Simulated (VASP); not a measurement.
# LaP12Ru4 (Im-3) in VASP: electric field gradients with PBE

Aim: the electric field gradients of LaP12Ru4 with PBE.

All numbers are computed with VASP 6.6.1; they aren't measurements. Logs are shortened: lines on timing, memory, paths and dates and some standing lists are left out, and cuts for length are marked.

## Step 1: Starting point

The structure is cubic, space group Im-3 (No. 204). The conventional cell has a = 8.080 Å, b = 8.080 Å, c = 8.080 Å, α = 90.00°, β = 90.00°, γ = 90.00°. La (site symmetry m-3) has 12 P at 3.12 Å and 8 Ru at 3.50 Å as nearest neighbours. Around P (site symmetry m) lie 2 P at 2.29 to 2.32 Å and 2 Ru at 2.36 Å. Ru (site symmetry -3) is surrounded by 6 P at 2.36 Å.

The cell is a database's computed one.

## Step 2: Electric field gradients, PBE

Contents of INCAR:

```
ALGO     = Fast           # electronic algorithm
EDIFF    = 1E-8           # SCF threshold, eV
ENCUT    = 520            # plane-wave cutoff, eV
GGA      = PE             # functional
ISIF     = 2              # what is computed and relaxed
ISMEAR   = -1             # smearing method
LASPH    = T              # aspherical terms in the spheres
LCHARG   = F              # write CHGCAR
LEFG     = T            
LREAL    = Auto         
LWAVE    = F              # write WAVECAR
NBANDS   = 78             # bands
NELM     = 100            # most SCF steps
PREC     = Accurate       # precision mode
SIGMA    = 0.05           # smearing width, eV
```

Contents of KPOINTS:

```
Automatic mesh
0
Gamma
  6 6 6
  0.5 0.5 0.5
```

Contents of POSCAR:

```
LaP12Ru4
1.0
   -4.0398260459      4.0398260459      4.0398260459
    4.0398260459     -4.0398260459      4.0398260459
    4.0398260459      4.0398260459     -4.0398260459
La P Ru
1 12 4
Direct
    0.0000000000      0.0000000000      0.0000000000
    0.8563330000      0.6414231800      0.4977561800
    0.8563330000      0.3585768200      0.2149098200
    0.1436670000      0.6414231800      0.7850901800
    0.3585768200      0.5022438200      0.1436670000
    0.5022438200      0.1436670000      0.3585768200
    0.1436670000      0.3585768200      0.5022438200
    0.6414231800      0.7850901800      0.1436670000
    0.2149098200      0.8563330000      0.3585768200
    0.6414231800      0.4977561800      0.8563330000
    0.7850901800      0.1436670000      0.6414231800
    0.3585768200      0.2149098200      0.8563330000
    0.4977561800      0.8563330000      0.6414231800
    0.0000000000      0.0000000000      0.5000000000
    0.0000000000      0.5000000000      0.0000000000
    0.5000000000      0.0000000000      0.0000000000
    0.5000000000      0.5000000000      0.5000000000
```

Potentials or basis: VASP PAW PBE potentials, release 64 (La, P, Ru_pv).

Run with:

```sh
$ cat potpaw_PBE.64/La/POTCAR potpaw_PBE.64/P/POTCAR potpaw_PBE.64/Ru_pv/POTCAR > POTCAR
$ mpirun -np 1 vasp_std > vasp.out
```

OUTCAR:

```text
EDIFF = 1E-8
   ENCUT = 520
   GGA = PE
   ISIF = 2
   ISMEAR = -1
   LASPH = T
   LREAL = Auto
   NELM = 100
   PREC = Accurate

 ion  position               nearest neighbor table
   1  0.000  0.000  0.000-   6 3.12   5 3.12  10 3.12  13 3.12   7 3.12   2 3.12  11 3.12   3 3.12
                             4 3.12   9 3.12  12 3.12   8 3.12  17 3.50  14 3.50  14 3.50  15 3.50
   2  0.856  0.641  0.498-   3 2.29   4 2.32  17 2.36  14 2.36   1 3.12
   3  0.856  0.359  0.215-   2 2.29   7 2.32  15 2.36  16 2.36   1 3.12
   4  0.144  0.641  0.785-   7 2.29   2 2.32  15 2.36  16 2.36   1 3.12
   5  0.359  0.502  0.144-   8 2.29  12 2.32  17 2.36  15 2.36   1 3.12
   6  0.502  0.144  0.359-  11 2.29   9 2.32  17 2.36  16 2.36   1 3.12
   7  0.144  0.359  0.502-   4 2.29   3 2.32  17 2.36  14 2.36   1 3.12
   8  0.641  0.785  0.144-   5 2.29  10 2.32  14 2.36  16 2.36   1 3.12
   9  0.215  0.856  0.359-  13 2.29   6 2.32  14 2.36  15 2.36   1 3.12
  10  0.641  0.498  0.856-  12 2.29   8 2.32  17 2.36  15 2.36   1 3.12
  11  0.785  0.144  0.641-   6 2.29  13 2.32  14 2.36  15 2.36   1 3.12
  12  0.359  0.215  0.856-  10 2.29   5 2.32  14 2.36  16 2.36   1 3.12
  13  0.498  0.856  0.641-   9 2.29  11 2.32  17 2.36  16 2.36   1 3.12
  14  0.000  0.000  0.500-   8 2.36   9 2.36  11 2.36  12 2.36   2 2.36   7 2.36   1 3.50   1 3.50

  15  0.000  0.500  0.000-   3 2.36   4 2.36   9 2.36  11 2.36  10 2.36   5 2.36   1 3.50   1 3.50

  16  0.500  0.000  0.000-   3 2.36   4 2.36   8 2.36  12 2.36   6 2.36  13 2.36   1 3.50   1 3.50

  17  0.500  0.500  0.500-   2 2.36   5 2.36   6 2.36   7 2.36  10 2.36  13 2.36   1 3.50   1 3.50

  LATTYP: Found a body centered cubic cell.
 ALAT       =     8.0796520918

  Lattice vectors:

 A1 = (  -4.0398260459,   4.0398260459,   4.0398260459)
 A2 = (   4.0398260459,  -4.0398260459,   4.0398260459)
 A3 = (   4.0398260459,   4.0398260459,  -4.0398260459)

Analysis of symmetry for initial positions (statically):
=====================================================================
 Subroutine PRICEL returns:
 Original cell was already a primitive cell.

 Routine SETGRP: Setting up the symmetry group for a
 body centered cubic supercell.

 Subroutine GETGRP returns: Found 24 space group operations
 (whereof 24 operations were pure point group operations)
 out of a pool of 48 trial point group operations.

The static configuration has the point symmetry T_h .

Analysis of symmetry for dynamics (positions and initial velocities):
=====================================================================
 Subroutine PRICEL returns:
 Original cell was already a primitive cell.

 Routine SETGRP: Setting up the symmetry group for a
 body centered cubic supercell.

 Subroutine GETGRP returns: Found 24 space group operations
 (whereof 24 operations were pure point group operations)
 out of a pool of 48 trial point group operations.

The dynamic configuration has the point symmetry T_h .

 Subroutine INISYM returns: Found 24 space group operations
 (whereof 24 operations are pure point group operations),
 and found     1 'primitive' translations

----------------------------------------------------------------------------------------

                                     Primitive cell

  volume of cell :     263.7230

  direct lattice vectors                    reciprocal lattice vectors
    -4.039826046  4.039826046  4.039826046     0.000000000  0.123767705  0.123767705
     4.039826046 -4.039826046  4.039826046     0.123767705  0.000000000  0.123767705
     4.039826046  4.039826046 -4.039826046     0.123767705  0.123767705  0.000000000

  length of vectors
     6.997183965  6.997183965  6.997183965     0.175033968  0.175033968  0.175033968

  position of ions in fractional coordinates (direct lattice)
     0.000000000  0.000000000  0.000000000
[... 105 lines left out ...]
   NFREE  =      0    steps in history (QN), initial steepest desc. (CG)
   ISIF   =      2    stress and relaxation
   ISYM   =      2    0-nonsym 1-usesym 2-fastsym
   POTIM  = 0.5000    time-step for ionic-motion
   TEBEG  =    0.0;   TEEND  =   0.0 temperature during run
   PSTRESS=    0.0 pullay stress
   NELECT =     127.0000    total number of electrons
   NUPDOWN=      -1.0000    fix difference up-down
   EMIN   =  10.00;   EMAX   =-10.00  energy-range for DOS
   EFERMI =   0.00;   METHOD = LEGACY
   ISMEAR =    -1;   SIGMA  =   0.05  broadening in eV -4-tet -1-fermi 0-gaus
   EFERMI_NEDOS =   21; number of points for ismear=-14 and -15
   IALGO  =     68    algorithm
   IMIX   =      4    mixing-type and parameters
     AMIX     =   0.40;   BMIX     =  1.00
     AMIX_MAG =   1.60;   BMIX_MAG =  1.00
  volume/ion in A,a.u.               =      15.51       104.69
  Fermi-wavevector in a.u.,A,eV,Ry     =   1.283197  2.424891 22.403286  1.646595
  Thomas-Fermi vector in A             =   2.415464
   LORBIT       =      0    0 simple, 1 ext, 2 COOP (PROOUT), +10 PAW based schemes
   GGA     = PE    functional components
   LHFCALC =     F    Hartree Fock is set to
   AEXX    =    0.0000 exact exchange contribution
   IVDW    =     0    specifies the selected vdW correction
   LEPSILON=     F    determine dielectric tensor
   LRPA    =     F    only Hartree local field effects (RPA)
 non-spin polarized calculation
 RMM-DIIS sequential band-by-band and
  energy-cutoff  :      520.00
  volume of cell :      263.72
 maximum number of plane-waves:      7164
 NGX is ok and might be reduce to    54
   NGX = 25   NGY = 25   NGZ = 25

 number of electron     126.9999985 magnetization

 Free energy of the ion-electron system (eV)
  ---------------------------------------------------
  ext. energy  EPLUGINS =         0.00000000
  ---------------------------------------------------
  free energy    TOTEN  =      -118.33379809 eV

  energy without entropy =     -118.29801595  energy(sigma->0) =     -118.31590702

 E-fermi :   9.3658     XC(G=0): -11.6260

 val. band max:        9.3545540588   @ k =  -0.2500   0.4167   0.0833
 cond. band min:       9.3754847138   @ k =   0.4167   0.0833   0.0833
 fundamental gap:      0.0209306549
 Fermi energy:         9.3657603354

 k-point     1 :       0.0833    0.0833    0.0833
  band No.  band energies     occupation
      1     -32.7257      2.00000
      2     -32.7257      2.00000
      3     -32.7257      2.00000
      4     -32.7215      2.00000
      5     -32.7215      2.00000
      6     -32.7215      2.00000
[... 1315 lines left out ...]
     74      12.1360      0.00000
     75      12.1832      0.00000
 [bands above 75 left out]

------------------------ aborting loop because EDIFF is reached ----------------------------------------

  FORCE on cell =-STRESS in cart. coord.  units (eV):
  Direction    XX          YY          ZZ          XY          YZ          ZX
  --------------------------------------------------------------------------------------
  -------------------------------------------------------------------------------------
  Total        2.4242205      2.4242205      2.4242205     -0.0000000      0.0000000      0.0000000
  in kB       14.7276928     14.7276928     14.7276928     -0.0000000      0.0000000      0.0000000
  external PRESSURE =      14.7276928 kB  Pullay stress =       0.0000000 kB

 VOLUME and BASIS-vectors are now :
 -----------------------------------------------------------------------------
  energy-cutoff  :      520.00
  volume of cell :      263.72
      direct lattice vectors                 reciprocal lattice vectors
    -4.039826046  4.039826046  4.039826046     0.000000000  0.123767705  0.123767705
     4.039826046 -4.039826046  4.039826046     0.123767705  0.000000000  0.123767705
     4.039826046  4.039826046 -4.039826046     0.123767705  0.123767705  0.000000000

 POSITION                                       TOTAL-FORCE (eV/Angst)
 -----------------------------------------------------------------------------------
      0.00000      0.00000      0.00000        -0.000000      0.000000      0.000000
      1.14265      2.87905      4.03983         0.084026     -0.075911      0.000000
     -1.14265      2.87905      4.03983        -0.084026     -0.075911      0.000000
      5.18248      1.16078      0.00000         0.084026      0.075911      0.000000
      1.16078      0.00000      2.89718         0.075911      0.000000     -0.084026
      0.00000      2.89718      1.16078        -0.000000     -0.084026      0.075911
[... 9 lines left out ...]
     -2.01991      2.01991      2.01991        -0.000000      0.000000      0.000000
      2.01991      2.01991      2.01991         0.000000      0.000000      0.000000
 -----------------------------------------------------------------------------------
    total drift:                               -0.000000      0.000000      0.000000

  FREE ENERGIE OF THE ION-ELECTRON SYSTEM (eV)
  ---------------------------------------------------
  free  energy   TOTEN  =      -118.3337980872 eV

  energy  without entropy=     -118.2980159472  energy(sigma->0) =     -118.31590702

 Electric field gradients (V/A^2)
---------------------------------------------------------------------
 ion       V_xx      V_yy      V_zz      V_xy      V_xz      V_yz
---------------------------------------------------------------------
   1      -0.000     0.000    -0.000     0.000     0.000     0.000
   2      19.069    34.152   -53.221    13.367     0.000     0.000
   3      19.069    34.152   -53.221   -13.367     0.000     0.000
   4      19.069    34.152   -53.221   -13.367     0.000     0.000
   5      34.152   -53.221    19.069     0.000    13.367     0.000
   6     -53.221    19.069    34.152     0.000     0.000    13.367
[... 9 lines left out ...]
  16      -0.000     0.000     0.000   -35.794   -35.794    35.794
  17       0.000    -0.000     0.000    35.794    35.794    35.794
---------------------------------------------------------------------

 Electric field gradients after diagonalization (V/A^2)
 (convention: |V_zz| > |V_xx| > |V_yy|)
----------------------------------------------------------------------
 ion       V_xx      V_yy      V_zz     asymmetry (V_yy - V_xx)/ V_zz
----------------------------------------------------------------------
   1      -0.000    -0.000     0.000       0.000
   2      41.958    11.263   -53.221       0.577
   3      41.958    11.263   -53.221       0.577
   4      41.958    11.263   -53.221       0.577
   5      41.958    11.263   -53.221       0.577
   6      41.958    11.263   -53.221       0.577
[... 9 lines left out ...]
  16     -35.794   -35.794    71.588       0.000
  17     -35.794   -35.794    71.588       0.000
----------------------------------------------------------------------

           NMR quadrupolar parameters

 Cq : quadrupolar parameter    Cq=e*Q*V_zz/h
 eta: asymmetry parameters     (V_yy - V_xx)/ V_zz
 Q  : nuclear electric quadrupole moment in mb (millibarn)
----------------------------------------------------------------------
 ion       Cq(MHz)       eta       Q (mb)
----------------------------------------------------------------------
   1       0.000       0.000       1.000
   2      -0.129       0.577       1.000
   3      -0.129       0.577       1.000
   4      -0.129       0.577       1.000
   5      -0.129       0.577       1.000
   6      -0.129       0.577       1.000
[... 9 lines left out ...]
  16       0.173       0.000       1.000
  17       0.173       0.000       1.000
----------------------------------------------------------------------
```

Wall time 38 min (1 thread of Intel Xeon Platinum 8559C (Emerald Rapids), shared host); peak memory 0.51 GiB.

What came out:

```
Free energy            : -118.3338 eV
Pressure               : 1.5 GPa
Largest force          : 0.113 eV/Å
Band gap on the k mesh : none (metal or under the smearing width)
```

Forces in eV/Å, atoms in the order of the input:
```
La   0.000  0.000  0.000
P    0.084 -0.076  0.000
P   -0.084 -0.076  0.000
P    0.084  0.076  0.000
P    0.076  0.000 -0.084
P    0.000 -0.084  0.076
P   -0.084  0.076  0.000
P    0.076  0.000  0.084
P    0.000 -0.084 -0.076
P   -0.076  0.000  0.084
P    0.000  0.084  0.076
P   -0.076  0.000 -0.084
P    0.000  0.084 -0.076
Ru   0.000  0.000  0.000
Ru   0.000  0.000  0.000
Ru   0.000  0.000  0.000
Ru   0.000  0.000  0.000
```

Electric field gradients, principal values (V/Å²):
```
 atom      Vxx      Vyy      Vzz
 1 La    0.000    0.000    0.000
  2 P   11.263   41.958  -53.221
  3 P   11.263   41.958  -53.221
  4 P   11.263   41.958  -53.221
  5 P   11.263   41.958  -53.221
  6 P   11.263   41.958  -53.221
  7 P   11.263   41.958  -53.221
  8 P   11.263   41.958  -53.221
  9 P   11.263   41.958  -53.221
 10 P   11.263   41.958  -53.221
 11 P   11.263   41.958  -53.221
 12 P   11.263   41.958  -53.221
 13 P   11.263   41.958  -53.221
14 Ru  -35.794  -35.794   71.588
15 Ru  -35.794  -35.794   71.588
16 Ru  -35.794  -35.794   71.588
17 Ru  -35.794  -35.794   71.588
```
